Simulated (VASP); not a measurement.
# NaWO3 (Pm-3m) in VASP: a series of runs

Runs on NaWO3. Level: PBEsol. Tasks: single point.

Everything below comes from runs of VASP 6.6.1. Logs are shortened: lines on timing, memory, paths and dates and some standing lists are left out, and cuts for length are marked.

### Step 1. The cell of the first run

Symmetry: Pm-3m, No. 221, cubic system. Conventional cell: a = 3.860 Å, b = 3.860 Å, c = 3.860 Å, α = 90.00°, β = 90.00°, γ = 90.00°. Within 3.6 Å of Na (site symmetry m-3m) lie 12 O at 2.73 Å and 8 W at 3.34 Å. W (site symmetry m-3m) has 6 O at 1.93 Å within 2.6 Å. Within 2.6 Å of O (site symmetry 4/mmm) lie 2 W at 1.93 Å.

### Step 2. Single point, PBEsol

INCAR reads:

```
SYSTEM = NaWO3
PREC = Accurate ; ENCUT = 520
EDIFF = 1E-6 ; ISMEAR = 0
SIGMA = 0.1 ; LREAL = .False.
LASPH = .True. ; NELM = 100
ALGO = Normal ; ISIF = 2
LWAVE = .False. ; LCHARG = .False.
GGA = PS ; NBANDS = 28
```

KPOINTS reads:

```
regular mesh
0
Gamma
  6 6 6
  0 0 0
```

POSCAR reads:

```
NaWO3
1.0
    3.8600000000      0.0000000000      0.0000000000
    0.0000000000      3.8600000000      0.0000000000
    0.0000000000      0.0000000000      3.8600000000
Na W O
1 1 3
Direct
    0.0000000000      0.0000000000      0.0000000000
    0.5000000000      0.5000000000      0.5000000000
    0.5000000000      0.5000000000      0.0000000000
    0.0000000000      0.5000000000      0.5000000000
    0.5000000000      0.0000000000      0.5000000000
```

Potentials or basis: VASP PAW PBE potentials, release 64 (Na_pv, W_sv, O).

Started as:

```sh
> cat potpaw_PBE.64/Na_pv/POTCAR potpaw_PBE.64/W_sv/POTCAR potpaw_PBE.64/O/POTCAR > POTCAR
> mpirun -np 1 vasp_std > vasp.out
```

OUTCAR:

```text
SYSTEM = NaWO3
   PREC = Accurate
   ENCUT = 520
   EDIFF = 1E-6
   ISMEAR = 0
   LREAL = .False.
   LASPH = .True.
   NELM = 100
   ISIF = 2
   GGA = PS

 ion  position               nearest neighbor table
   1  0.000  0.000  0.000-
   2  0.500  0.500  0.500-   3 1.93   4 1.93   5 1.93   3 1.93   5 1.93   4 1.93
   3  0.500  0.500  0.000-   2 1.93   2 1.93
   4  0.000  0.500  0.500-   2 1.93   2 1.93
   5  0.500  0.000  0.500-   2 1.93   2 1.93

  LATTYP: Found a simple cubic cell.
 ALAT       =     3.8600000000

  Lattice vectors:

 A1 = (   3.8600000000,   0.0000000000,   0.0000000000)
 A2 = (   0.0000000000,   3.8600000000,   0.0000000000)
 A3 = (   0.0000000000,   0.0000000000,   3.8600000000)

Analysis of symmetry for initial positions (statically):
=====================================================================
 Subroutine PRICEL returns:
 Original cell was already a primitive cell.

 Routine SETGRP: Setting up the symmetry group for a
 simple cubic supercell.

 Subroutine GETGRP returns: Found 48 space group operations
 (whereof 48 operations were pure point group operations)
 out of a pool of 48 trial point group operations.

The static configuration has the point symmetry O_h .

Analysis of symmetry for dynamics (positions and initial velocities):
=====================================================================
 Subroutine PRICEL returns:
 Original cell was already a primitive cell.

 Routine SETGRP: Setting up the symmetry group for a
 simple cubic supercell.

 Subroutine GETGRP returns: Found 48 space group operations
 (whereof 48 operations were pure point group operations)
 out of a pool of 48 trial point group operations.

The dynamic configuration has the point symmetry O_h .

 Subroutine INISYM returns: Found 48 space group operations
 (whereof 48 operations are pure point group operations),
 and found     1 'primitive' translations

----------------------------------------------------------------------------------------

                                     Primitive cell

  volume of cell :      57.5125

  direct lattice vectors                    reciprocal lattice vectors
     3.860000000  0.000000000  0.000000000     0.259067358  0.000000000  0.000000000
     0.000000000  3.860000000  0.000000000     0.000000000  0.259067358  0.000000000
     0.000000000  0.000000000  3.860000000     0.000000000  0.000000000  0.259067358

  length of vectors
     3.860000000  3.860000000  3.860000000     0.259067358  0.259067358  0.259067358

  position of ions in fractional coordinates (direct lattice)
     0.000000000  0.000000000  0.000000000
     0.500000000  0.500000000  0.500000000
     0.500000000  0.500000000  0.000000000
     0.000000000  0.500000000  0.500000000
     0.500000000  0.000000000  0.500000000

  ion indices of the primitive-cell ions
   primitive index   ion index
                 1           1
                 2           2
                 3           3
                 4           4
                 5           5

----------------------------------------------------------------------------------------

 KPOINTS: regular mesh

Automatic generation of k-mesh.
 Grid dimensions read from file:
 generate k-points for:    6    6    6

 Generating k-lattice:

  Cartesian coordinates                     Fractional coordinates (reciprocal lattice)
     0.043177893  0.000000000  0.000000000     0.166666667  0.000000000  0.000000000
     0.000000000  0.043177893  0.000000000     0.000000000  0.166666667  0.000000000
     0.000000000  0.000000000  0.043177893     0.000000000  0.000000000  0.166666667

  Length of vectors
     0.043177893  0.043177893  0.043177893

  Shift w.r.t. Gamma in fractional coordinates (k-lattice)
     0.000000000  0.000000000  0.000000000

 Subroutine IBZKPT returns following result:
 ===========================================

 Found     20 irreducible k-points:

 Following reciprocal coordinates:
            Coordinates               Weight
  0.000000  0.000000  0.000000      1.000000
  0.166667  0.000000  0.000000      6.000000
  0.333333  0.000000  0.000000      6.000000
  0.500000  0.000000  0.000000      3.000000
  0.166667  0.166667  0.000000     12.000000
  0.333333  0.166667  0.000000     24.000000
[... 12 lines left out ...]
  0.500000  0.500000  0.333333      6.000000
  0.500000  0.500000  0.500000      1.000000
   k-points           NKPTS =     20   k-points in BZ     NKDIM =     20   number of bands    NBANDS=     28
   number of dos      NEDOS =    301   number of ions     NIONS =      5
   total plane-waves  NPLWV =  27000
   dimension x,y,z NGX =    30 NGY =   30 NGZ =   30
   dimension x,y,z NGXF=    60 NGYF=   60 NGZF=   60
   ions per type =               1   1   3
   NGX,Y,Z   is equivalent  to a cutoff of  12.92, 12.92, 12.92 a.u.
   NGXF,Y,Z  is equivalent  to a cutoff of  25.84, 25.84, 25.84 a.u.
 SYSTEM =  NaWO3
   PREC   = accura    normal or accurate (medium, high low for compatibility)
   ISTART =      0    job   : 0-new  1-cont  2-samecut
   ICHARG =      2    charge: 1-file 2-atom 10-const
   ISPIN  =      1    spin polarized calculation?
   LNONCOLLINEAR =      F non collinear calculations
   LSORBIT =      F    spin-orbit coupling
   LASPH  =      T    aspherical Exc in radial PAW
   ENCUT  =  520.0 eV  38.22 Ry    6.18 a.u.   7.18  7.18  7.18*2*pi/ulx,y,z
   NELM   =    100;   NELMIN=  2; NELMDL= -5     # of ELM steps
   EDIFF  = 0.1E-05   stopping-criterion for ELM
   LREAL  =      F    real-space projection
   EDIFFG = 0.1E-04   stopping-criterion for IOM
   NSW    =      0    number of steps for IOM
   IBRION =     -1    ionic relax: 0-MD 1-quasi-New 2-CG
   NFREE  =      0    steps in history (QN), initial steepest desc. (CG)
   ISIF   =      2    stress and relaxation
   ISYM   =      2    0-nonsym 1-usesym 2-fastsym
   POTIM  = 0.5000    time-step for ionic-motion
   TEBEG  =    0.0;   TEEND  =   0.0 temperature during run
   PSTRESS=    0.0 pullay stress
   NELECT =      39.0000    total number of electrons
   NUPDOWN=      -1.0000    fix difference up-down
   EMIN   =  10.00;   EMAX   =-10.00  energy-range for DOS
   EFERMI =   0.00;   METHOD = LEGACY
   ISMEAR =     0;   SIGMA  =   0.10  broadening in eV -4-tet -1-fermi 0-gaus
   EFERMI_NEDOS =   21; number of points for ismear=-14 and -15
   IALGO  =     38    algorithm
   IMIX   =      4    mixing-type and parameters
     AMIX     =   0.40;   BMIX     =  1.00
     AMIX_MAG =   1.60;   BMIX_MAG =  1.00
  volume/ion in A,a.u.               =      11.50        77.62
  Fermi-wavevector in a.u.,A,eV,Ry     =   1.438277  2.717949 28.145548  2.068639
  Thomas-Fermi vector in A             =   2.557261
   LORBIT       =      0    0 simple, 1 ext, 2 COOP (PROOUT), +10 PAW based schemes
   GGA     = PS    functional components
   LHFCALC =     F    Hartree Fock is set to
   AEXX    =    0.0000 exact exchange contribution
   IVDW    =     0    specifies the selected vdW correction
   LEPSILON=     F    determine dielectric tensor
   LRPA    =     F    only Hartree local field effects (RPA)
 non-spin polarized calculation
 Gauss-broadening in eV      SIGMA  =   0.10
  energy-cutoff  :      520.00
  volume of cell :       57.51
 maximum number of plane-waves:      1596
 NGX is ok and might be reduce to    30
   NGX = 15   NGY = 15   NGZ = 15

 number of electron      39.0000041 magnetization

 Free energy of the ion-electron system (eV)
  ---------------------------------------------------
  ext. energy  EPLUGINS =         0.00000000
  ---------------------------------------------------
  free energy    TOTEN  =       -41.60031627 eV

  energy without entropy =      -41.59082050  energy(sigma->0) =      -41.59556839

 E-fermi :   6.0678     XC(G=0): -11.0750

 val. band max:        5.9323717668   @ k =   0.1667   0.1667   0.1667
 cond. band min:       6.0965870179   @ k =   0.1667   0.1667   0.0000
 fundamental gap:      0.1642152511
 Fermi energy:         6.0678278419

 k-point     1 :       0.0000    0.0000    0.0000
  band No.  band energies     occupation
      1     -70.0095      2.00000
      2     -34.3045      2.00000
      3     -34.3045      2.00000
      4     -34.3045      2.00000
      5     -18.3171      2.00000
      6     -18.3171      2.00000
[... 20 lines left out ...]
     27      14.5618      0.00000
     28      17.0984      0.00000

 k-point     2 :       0.1667    0.0000    0.0000
  band No.  band energies     occupation
      1     -70.0094      2.00000
      2     -34.3238      2.00000
      3     -34.3036      2.00000
      4     -34.3036      2.00000
      5     -18.3277      2.00000
      6     -18.3167      2.00000
[... 20 lines left out ...]
     27      15.0031      0.00000
     28      17.1424      0.00000

 k-point     3 :       0.3333    0.0000    0.0000
  band No.  band energies     occupation
      1     -70.0091      2.00000
      2     -34.3621      2.00000
      3     -34.3019      2.00000
      4     -34.3019      2.00000
      5     -18.3486      2.00000
      6     -18.3158      2.00000
[... 20 lines left out ...]
     27      15.9974      0.00000
     28      17.7808      0.00000

 k-point     4 :       0.5000    0.0000    0.0000
  band No.  band energies     occupation
      1     -70.0090      2.00000
      2     -34.3811      2.00000
      3     -34.3011      2.00000
      4     -34.3011      2.00000
      5     -18.3588      2.00000
      6     -18.3154      2.00000
[... 20 lines left out ...]
     27      16.5823      0.00000
     28      17.8609      0.00000

 k-point     5 :       0.1667    0.1667    0.0000
  band No.  band energies     occupation
      1     -70.0092      2.00000
      2     -34.3230      2.00000
      3     -34.3229      2.00000
      4     -34.3028      2.00000
      5     -18.3292      2.00000
      6     -18.3228      2.00000
[... 20 lines left out ...]
     27      14.9041      0.00000
     28      16.9371      0.00000

 k-point     6 :       0.3333    0.1667    0.0000
  band No.  band energies     occupation
      1     -70.0090      2.00000
      2     -34.3612      2.00000
      3     -34.3212      2.00000
      4     -34.3011      2.00000
      5     -18.3449      2.00000
      6     -18.3223      2.00000
[... 339 lines left out ...]
      5     -18.3330      2.00000
      6     -18.3290      2.00000
[... 20 lines left out ...]
     27      15.0991      0.00000
     28      15.0991      0.00000

 k-point    18 :       0.5000    0.3333    0.3333
  band No.  band energies     occupation
      1     -70.0082      2.00000
      2     -34.3755      2.00000
      3     -34.3559      2.00000
      4     -34.3556      2.00000
      5     -18.3357      2.00000
      6     -18.3292      2.00000
[... 20 lines left out ...]
     27      15.5003      0.00000
     28      16.0055      0.00000

 k-point    19 :       0.5000    0.5000    0.3333
  band No.  band energies     occupation
      1     -70.0080      2.00000
      2     -34.3746      2.00000
      3     -34.3746      2.00000
      4     -34.3548      2.00000
      5     -18.3333      2.00000
      6     -18.3333      2.00000
[... 20 lines left out ...]
     27      15.8450      0.00000
     28      15.9311      0.00000

 k-point    20 :       0.5000    0.5000    0.5000
  band No.  band energies     occupation
      1     -70.0079      2.00000
      2     -34.3736      2.00000
      3     -34.3736      2.00000
      4     -34.3736      2.00000
      5     -18.3316      2.00000
      6     -18.3316      2.00000
[... 20 lines left out ...]
     27      16.0075      0.00000
     28      16.0075      0.00000

------------------------ aborting loop because EDIFF is reached ----------------------------------------

  FORCE on cell =-STRESS in cart. coord.  units (eV):
  Direction    XX          YY          ZZ          XY          YZ          ZX
  --------------------------------------------------------------------------------------
  -------------------------------------------------------------------------------------
  Total        1.5356934      1.5356934      1.5356934     -0.0000000      0.0000000     -0.0000000
  in kB       42.7812227     42.7812227     42.7812227     -0.0000000      0.0000000     -0.0000000
  external PRESSURE =      42.7812227 kB  Pullay stress =       0.0000000 kB

 VOLUME and BASIS-vectors are now :
 -----------------------------------------------------------------------------
  energy-cutoff  :      520.00
  volume of cell :       57.51
      direct lattice vectors                 reciprocal lattice vectors
     3.860000000  0.000000000  0.000000000     0.259067358  0.000000000  0.000000000
     0.000000000  3.860000000  0.000000000     0.000000000  0.259067358  0.000000000
     0.000000000  0.000000000  3.860000000     0.000000000  0.000000000  0.259067358

 POSITION                                       TOTAL-FORCE (eV/Angst)
 -----------------------------------------------------------------------------------
      0.00000      0.00000      0.00000         0.000000      0.000000      0.000000
      1.93000      1.93000      1.93000         0.000000      0.000000      0.000000
      1.93000      1.93000      0.00000         0.000000      0.000000      0.000000
      0.00000      1.93000      1.93000         0.000000      0.000000      0.000000
      1.93000      0.00000      1.93000         0.000000      0.000000      0.000000
 -----------------------------------------------------------------------------------
    total drift:                                0.000000      0.000000     -0.000000

  FREE ENERGIE OF THE ION-ELECTRON SYSTEM (eV)
  ---------------------------------------------------
  free  energy   TOTEN  =       -41.6003162739 eV

  energy  without entropy=      -41.5908204996  energy(sigma->0) =      -41.59556839
```

It took 13 s on 1 thread of AMD EPYC 9R45 (Zen 5), shared host; peak memory 0.15 GiB.

What came out:

- Free energy: -41.6003 eV
- Pressure: 4.3 GPa

Levels at points of the mesh, in eV from the Fermi level:
```
           k point  band 16  band 17  band 18  band 19  band 20  band 21  band 22  band 23
(0.00, 0.00, 0.00)    -4.08    -3.75    -3.75    -3.75    -1.50    -1.50    -1.50     2.27
(0.50, 0.00, 0.00)    -5.45    -4.48    -3.84    -3.84    -1.41     1.74     1.74     3.45
(0.50, 0.50, 0.00)    -4.94    -4.94    -4.80    -2.89     1.77     1.77     3.11     4.68
(0.50, 0.50, 0.50)    -8.10    -2.87    -2.87    -2.87     3.15     3.15     3.15     4.86
```

Caveat: the PAW data sets were made with another functional, which shifts forces and pressure a little; spin-orbit coupling is left out, which moves the levels of the heavy elements; an odd number of electrons without spin polarisation forces a metal; a magnetic or distorted state may lie lower.

(Part 1 of 2 ends here.)
